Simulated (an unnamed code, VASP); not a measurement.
**Cross-check of AlCo between VASP and the unnamed code**

Wanted: the spread between two codes on one cell, functional and k mesh. The cell is taken from a series of runs on this material, whose earlier steps may have relaxed, scaled, displaced or heated it; both programs get it as it stands.

Method: plane waves, with VASP 6.6.1 beside it; LDA, in the unnamed code.

## Step 1: The structure

The structure is tetragonal, space group P4/mmm (No. 123). Conventional cell: a = 2.810 Å, b = 2.810 Å, c = 2.737 Å, α = 90.00°, β = 90.00°, γ = 90.00°. Nearest to Al lie 8 Co at 2.41 Å. Nearest to Co lie 8 Al at 2.41 Å. Farther neighbours are not listed.

As a file:

```
Al Co
1.0
     2.80980    0.00000    0.00000
     0.00000    2.80980    0.00000
     0.00000    0.00000    2.73747
Al Co
1 1
Direct
  0.00000 0.00000 0.00000
  0.50000 0.50000 0.50000
```

## Step 2: VASP: zone-centre phonons, LDA

Second derivatives magnify differences that forces hide, and they need a tight electronic threshold.

Lines of VASP's logs that name or quote its potential files are left out.

File INCAR:

```
SYSTEM = AlCo
PREC = Accurate
ENCUT = 600
EDIFF = 1E-08
NELM = 120
ISMEAR = 1
SIGMA = 0.2
LREAL = .FALSE.
ALGO = Normal
GGA = PW92
NBANDS = 12
LASPH = .TRUE.
LORBIT = 11
LWAVE = .FALSE.
LCHARG = .FALSE.
ISIF = 2
IBRION = 8
GGA_COMPAT = .FALSE.
KPAR = 2
```

File POSCAR:

```
AlCo
1.0
    2.8098034000      0.0000000000      0.0000000000
    0.0000000000      2.8098034000      0.0000000000
    0.0000000000      0.0000000000      2.7374675271
Al Co
1 1
Direct
    0.0000000000      0.0000000000      0.0000000000
    0.5000000000      0.5000000000      0.5000000000
```

File KPOINTS:

```
Automatic mesh
0
Gamma
16 16 16
0 0 0
```

The projector-augmented-wave data sets are Al and Co (LDA family, release 64).

Command:

```sh
mpirun -np 2 vasp_std
```

Numbers of over 12 decimals in the logs are rounded to 6 here.

Log:

```text
[banner, memory and clock lines left out]
running    2 mpi-ranks, on    1 nodes
 distrk:  each k-point on    1 cores,    2 groups
 distr:  one band on    1 cores,    1 groups

 POSCAR found type information on POSCAR AlCo
 POSCAR found :  2 types and       2 ions
|                                                                             |
|               ----> ADVICE to this user running VASP <----                  |
|                                                                             |
|     You enforced a specific xc type in the INCAR file but a different       |
|     [... a line on the potential file left out ...]
|     I HOPE YOU KNOW WHAT YOU ARE DOING!                                     |
|                                                                             |

 LDA part: xc-table for (Slater(with rela. corr.)+PW92), standard interpolation
 POSCAR, INCAR and KPOINTS ok, starting setup
 FFT: planning ... GRIDC
 FFT: planning ... GRID_SOFT
 FFT: planning ... GRID
 WAVECAR not read
 entering main loop
       N       E                     dE             d eps       ncg     rms          rms(c)
DAV:   1     0.396213492463E+02    0.39621E+02   -0.59762E+03  9900   0.122E+03
DAV:   2    -0.135271561609E+02   -0.53149E+02   -0.48914E+02  9936   0.194E+02
DAV:   3    -0.153152417292E+02   -0.17881E+01   -0.17728E+01 11776   0.421E+01
DAV:   4    -0.153415257860E+02   -0.26284E-01   -0.26275E-01 10932   0.456E+00
DAV:   5    -0.153423103475E+02   -0.78456E-03   -0.78454E-03 11884   0.868E-01    0.128E+01
DAV:   6    -0.174837689561E+02   -0.21415E+01   -0.54380E+01 10884   0.104E+02    0.161E+01
DAV:   7    -0.137498926714E+02    0.37339E+01   -0.25605E+01 10916   0.668E+01    0.202E+00
DAV:   8    -0.137074735161E+02    0.42419E-01   -0.18485E-01 10664   0.355E+00    0.111E+00
DAV:   9    -0.136932796759E+02    0.14194E-01   -0.19984E-02 13472   0.181E+00    0.288E-01
DAV:  10    -0.136927961411E+02    0.48353E-03   -0.38112E-04 11128   0.162E-01    0.137E-01
DAV:  11    -0.136927807784E+02    0.15363E-04   -0.14673E-05 12432   0.321E-02    0.905E-03
DAV:  12    -0.136927797743E+02    0.10041E-05   -0.15289E-06 12156   0.121E-02    0.654E-03
DAV:  13    -0.136927797296E+02    0.44652E-07   -0.13095E-07 11100   0.306E-03    0.165E-03
DAV:  14    -0.136927797287E+02    0.87073E-09   -0.66867E-09  6716   0.113E-03
   1 F= -.13692780E+02 E0= -.13692893E+02  d E =0.338558E-03
 Linear response reoptimize wavefunctions to high precision
DAV:   1    -0.136927797286E+02    0.10186E-09   -0.11371E-09  7800   0.292E-04
DAV:   2    -0.136927797287E+02   -0.16144E-10   -0.13375E-10  5528   0.140E-04
 Linear response DOF=           4
 Linear response progress:
  Degree of freedom:   1/  4
       N       E                     dE             d eps       ncg     rms          rms(c)
RMM:   1    -0.628236520930E-02   -0.62824E-02    0.17346E-03 38549   0.670E-01
RMM:   2    -0.593654656417E-02    0.34582E-03   -0.44093E-05 25506   0.245E-01    0.644E-02
RMM:   3    -0.591261281003E-02    0.23934E-04   -0.14043E-04 28313   0.933E-02    0.310E-02
RMM:   4    -0.598717331902E-02   -0.74561E-04   -0.50931E-05 28252   0.536E-02    0.607E-03
RMM:   5    -0.599293643382E-02   -0.57631E-05   -0.36880E-06 29088   0.133E-02    0.237E-03
RMM:   6    -0.599388379470E-02   -0.94736E-06   -0.19147E-07 26961   0.427E-03    0.131E-03
RMM:   7    -0.599399408114E-02   -0.11029E-06   -0.30404E-08 26259   0.242E-03    0.566E-04
RMM:   8    -0.599405641680E-02   -0.62336E-07   -0.10611E-08 31139   0.704E-04    0.298E-04
RMM:   9    -0.599421535395E-02   -0.15894E-06   -0.12816E-09 31794   0.195E-04    0.145E-05
RMM:  10    -0.599419516157E-02    0.20192E-07   -0.12898E-10 31397   0.498E-05    0.205E-05
RMM:  11    -0.599420114848E-02   -0.59869E-08   -0.14595E-10 31201   0.192E-05    0.320E-06
 first order change of Fermi-energy   0.88352E-04
 force on displaced ion       1 direction 1 :  -8.484   0.000   0.000
 Linear response progress:
  Degree of freedom:   2/  4
       N       E                     dE             d eps       ncg     rms          rms(c)
RMM:   1    -0.576344069555E-02   -0.57634E-02    0.18940E-04 21079   0.621E-01
RMM:   2    -0.547027342975E-02    0.29317E-03   -0.81774E-05 14390   0.216E-01    0.590E-02
RMM:   3    -0.545629925392E-02    0.13974E-04   -0.10061E-04 15708   0.798E-02    0.295E-02
RMM:   4    -0.552671467214E-02   -0.70415E-04   -0.43662E-05 15687   0.491E-02    0.559E-03
RMM:   5    -0.553137738199E-02   -0.46627E-05   -0.30996E-06 16106   0.121E-02    0.223E-03
RMM:   6    -0.553266896272E-02   -0.12916E-05   -0.12192E-07 16413   0.263E-03    0.592E-04
RMM:   7    -0.553278022848E-02   -0.11127E-06   -0.11368E-08 15556   0.106E-03    0.513E-04
RMM:   8    -0.553291036226E-02   -0.13013E-06   -0.25832E-09 15693   0.464E-04    0.281E-04
RMM:   9    -0.553303324297E-02   -0.12288E-06   -0.72988E-10 17233   0.168E-04    0.901E-06
RMM:  10    -0.553302249008E-02    0.10753E-07   -0.19335E-10 17131   0.505E-05    0.246E-05
RMM:  11    -0.553302154224E-02    0.94784E-09   -0.14212E-10 17123   0.230E-05    0.187E-06
 first order change of Fermi-energy   0.76584E-04
 force on displaced ion       1 direction 3 :   0.000   0.000  -8.424
 Linear response progress:
  Degree of freedom:   3/  4
       N       E                     dE             d eps       ncg     rms          rms(c)
RMM:   1    -0.169925719144E+00   -0.16993E+00   -0.10529E-01 25993   0.262E+00
RMM:   2    -0.169582314172E+00    0.34340E-03   -0.28745E-03 26215   0.565E-01    0.164E-01
RMM:   3    -0.169541259990E+00    0.41054E-04   -0.20451E-04 27600   0.117E-01    0.977E-02
RMM:   4    -0.169912883553E+00   -0.37162E-03   -0.18342E-04 29433   0.101E-01    0.725E-03
RMM:   5    -0.169889437780E+00    0.23446E-04   -0.55696E-06 30219   0.232E-02    0.475E-03
RMM:   6    -0.169881407028E+00    0.80308E-05   -0.41324E-07 27214   0.763E-03    0.351E-03
RMM:   7    -0.169861831655E+00    0.19575E-04   -0.98546E-08 27313   0.396E-03    0.325E-04
RMM:   8    -0.169858998393E+00    0.28333E-05   -0.20312E-08 31902   0.108E-03    0.104E-04
RMM:   9    -0.169858541542E+00    0.45685E-06   -0.51437E-09 31245   0.326E-04    0.277E-05
RMM:  10    -0.169858571635E+00   -0.30093E-07   -0.35103E-09 32996   0.109E-04    0.145E-05
RMM:  11    -0.169858574312E+00   -0.26771E-08   -0.35492E-09 31655   0.548E-05    0.157E-06
 first order change of Fermi-energy   0.13178E-02
 force on displaced ion       2 direction 1 :  -8.479   0.000   0.000
 Linear response progress:
  Degree of freedom:   4/  4
       N       E                     dE             d eps       ncg     rms          rms(c)
RMM:   1    -0.168981946296E+00   -0.16898E+00   -0.10359E-01 14499   0.263E+00
RMM:   2    -0.168889640605E+00    0.92306E-04   -0.28853E-03 14569   0.555E-01    0.166E-01
RMM:   3    -0.168795304597E+00    0.94336E-04   -0.19730E-04 15332   0.118E-01    0.994E-02
RMM:   4    -0.169129711541E+00   -0.33441E-03   -0.22026E-04 16241   0.111E-01    0.752E-03
RMM:   5    -0.169107420084E+00    0.22291E-04   -0.60100E-06 16589   0.260E-02    0.602E-03
RMM:   6    -0.169097580245E+00    0.98398E-05   -0.44091E-07 14827   0.801E-03    0.425E-03
RMM:   7    -0.169067820986E+00    0.29759E-04   -0.11697E-07 15268   0.400E-03    0.234E-04
RMM:   8    -0.169066848274E+00    0.97271E-06   -0.22024E-08 17605   0.101E-03    0.176E-04
RMM:   9    -0.169067975527E+00   -0.11273E-05   -0.80815E-09 17332   0.423E-04    0.328E-05
RMM:  10    -0.169067800323E+00    0.17520E-06   -0.55763E-09 17829   0.142E-04    0.147E-05
RMM:  11    -0.169067754274E+00    0.46049E-07   -0.55509E-09 18315   0.660E-05    0.288E-06
RMM:  12    -0.169067761507E+00   -0.72335E-08   -0.55425E-09 17232   0.469E-05    0.105E-06
 first order change of Fermi-energy   0.25327E-02
 force on displaced ion       2 direction 3 :  -0.000  -0.000  -8.427
 Linear response finished
```

OUTCAR, selected parts (step 2):

```text
ion  position               nearest neighbor table
   1  0.000  0.000  0.000-   2 2.41   2 2.41   2 2.41   2 2.41   2 2.41   2 2.41   2 2.41   2 2.41

  LATTYP: Found a simple tetragonal cell.
 ALAT       =     2.8098034000
 C/A-ratio  =     0.9742558953

 Subroutine GETGRP returns: Found 16 space group operations
 (whereof 16 operations were pure point group operations)

The static configuration has the point symmetry D_4h.

 Found    405 irreducible k-points:

   k-points           NKPTS =    405   k-points in BZ     NKDIM =    405   number of bands    NBANDS=     12

   dimension x,y,z NGX =    24 NGY =   24 NGZ =   24
   dimension x,y,z NGXF=    48 NGYF=   48 NGZF=   48

   ENCUT  =  600.0 eV  44.10 Ry    6.64 a.u.   5.61  5.61  5.47*2*pi/ulx,y,z

   NELECT =      12.0000    total number of electrons

 k-points in reciprocal lattice and weights: Automatic mesh
   0.00000000  0.00000000  0.00000000       0.000
   0.06250000  0.00000000  0.00000000       0.001
   0.12500000  0.00000000  0.00000000       0.001
   0.18750000  0.00000000  0.00000000       0.001
   0.25000000  0.00000000  0.00000000       0.001
   0.31250000  0.00000000  0.00000000       0.001
   0.37500000  0.00000000  0.00000000       0.001
   0.43750000  0.00000000  0.00000000       0.001
   0.50000000  0.00000000  0.00000000       0.000
[...]
0.50000000  0.43750000  0.50000000       0.001
   0.50000000  0.50000000  0.50000000       0.000

 average (electrostatic) potential at core
       1 -66.5078       2 -76.8550

  Total        0.0250835      0.0250835      0.7982552      0.0000000      0.0000000      0.0000000
  in kB        1.8595093      1.8595093     59.1768009      0.0000000      0.0000000      0.0000000
  external PRESSURE =      20.9652732 kB  Pullay stress =       0.0000000 kB

  energy-cutoff  :      600.00
  volume of cell :       21.61
      direct lattice vectors                 reciprocal lattice vectors
     2.809803400  0.000000000  0.000000000     0.355896786  0.000000000  0.000000000
     0.000000000  2.809803400  0.000000000     0.000000000  0.355896786  0.000000000
     0.000000000  0.000000000  2.737467527     0.000000000  0.000000000  0.365301137

 POSITION                                       TOTAL-FORCE (eV/Angst)
 -----------------------------------------------------------------------------------
      0.00000      0.00000      0.00000         0.000000      0.000000      0.000000
      1.40490      1.40490      1.36873         0.000000      0.000000      0.000000
 -----------------------------------------------------------------------------------
    total drift:                                0.000000     -0.000000     -0.000000

 Eigenvectors and eigenvalues of the dynamical matrix
 ----------------------------------------------------

   1 f  =   10.583611 THz    66.498788 2PiTHz  353.031256 cm-1    43.770278 meV
             X         Y         Z           dx          dy          dz
      0.000000  0.000000  0.000000     0.000000    0.828291   -0.000000
      1.404902  1.404902  1.368734     0.000000   -0.560298    0.000000

   2 f  =   10.583611 THz    66.498788 2PiTHz  353.031256 cm-1    43.770278 meV
             X         Y         Z           dx          dy          dz
      0.000000  0.000000  0.000000     0.828291    0.000000    0.000000
      1.404902  1.404902  1.368734    -0.560298    0.000000    0.000000

   3 f  =   10.547572 THz    66.272348 2PiTHz  351.829124 cm-1    43.621232 meV
             X         Y         Z           dx          dy          dz
      0.000000  0.000000  0.000000     0.000000   -0.000000   -0.828172
      1.404902  1.404902  1.368734     0.000000    0.000000    0.560474

   4 f/i=    0.000966 THz     0.006072 2PiTHz    0.032237 cm-1     0.003997 meV
             X         Y         Z           dx          dy          dz
      0.000000  0.000000  0.000000     0.000000   -0.000000   -0.560474
      1.404902  1.404902  1.368734     0.000000    0.000000   -0.828172

   5 f/i=    0.001289 THz     0.008096 2PiTHz    0.042981 cm-1     0.005329 meV
             X         Y         Z           dx          dy          dz
      0.000000  0.000000  0.000000     0.000000    0.560298   -0.000000
      1.404902  1.404902  1.368734     0.000000    0.828291    0.000000

   6 f/i=    0.001289 THz     0.008096 2PiTHz    0.042981 cm-1     0.005329 meV
             X         Y         Z           dx          dy          dz
      0.000000  0.000000  0.000000    -0.560298    0.000000    0.000000
      1.404902  1.404902  1.368734    -0.828291    0.000000    0.000000

 ELASTIC MODULI CONTR FROM IONIC RELAXATION (kBar)
 Direction    XX          YY          ZZ          XY          YZ          ZX
 --------------------------------------------------------------------------------
 XX           0.0000      0.0000      0.0000      0.0000      0.0000      0.0000
 YY           0.0000      0.0000      0.0000      0.0000      0.0000      0.0000
 ZZ           0.0000      0.0000      0.0000      0.0000      0.0000      0.0000
 XY           0.0000      0.0000      0.0000      0.0000      0.0000      0.0000
 YZ           0.0000      0.0000      0.0000      0.0000      0.0000      0.0000
 ZX           0.0000      0.0000      0.0000      0.0000      0.0000      0.0000
 --------------------------------------------------------------------------------
```

This run has no spin polarisation, so a moment on Co, if there is one, isn't seen.

(Continued in part 2 of 2.)

[Lines on the potential files, build, host, timing and source positions are cut from VASP's logs without a mark.]

[Logs are printed without paths, hosts, clocks, repeated set-up lines and the standing remarks that a program may print on its own settings, such as how far it seeks lower states.]

[Hosts, paths, dates, database ids (printed as entryN), source tags and the programs' standing remarks are cut or masked in the printed files.]

[VASP runs that did not converge can be left out without a line of their own.]
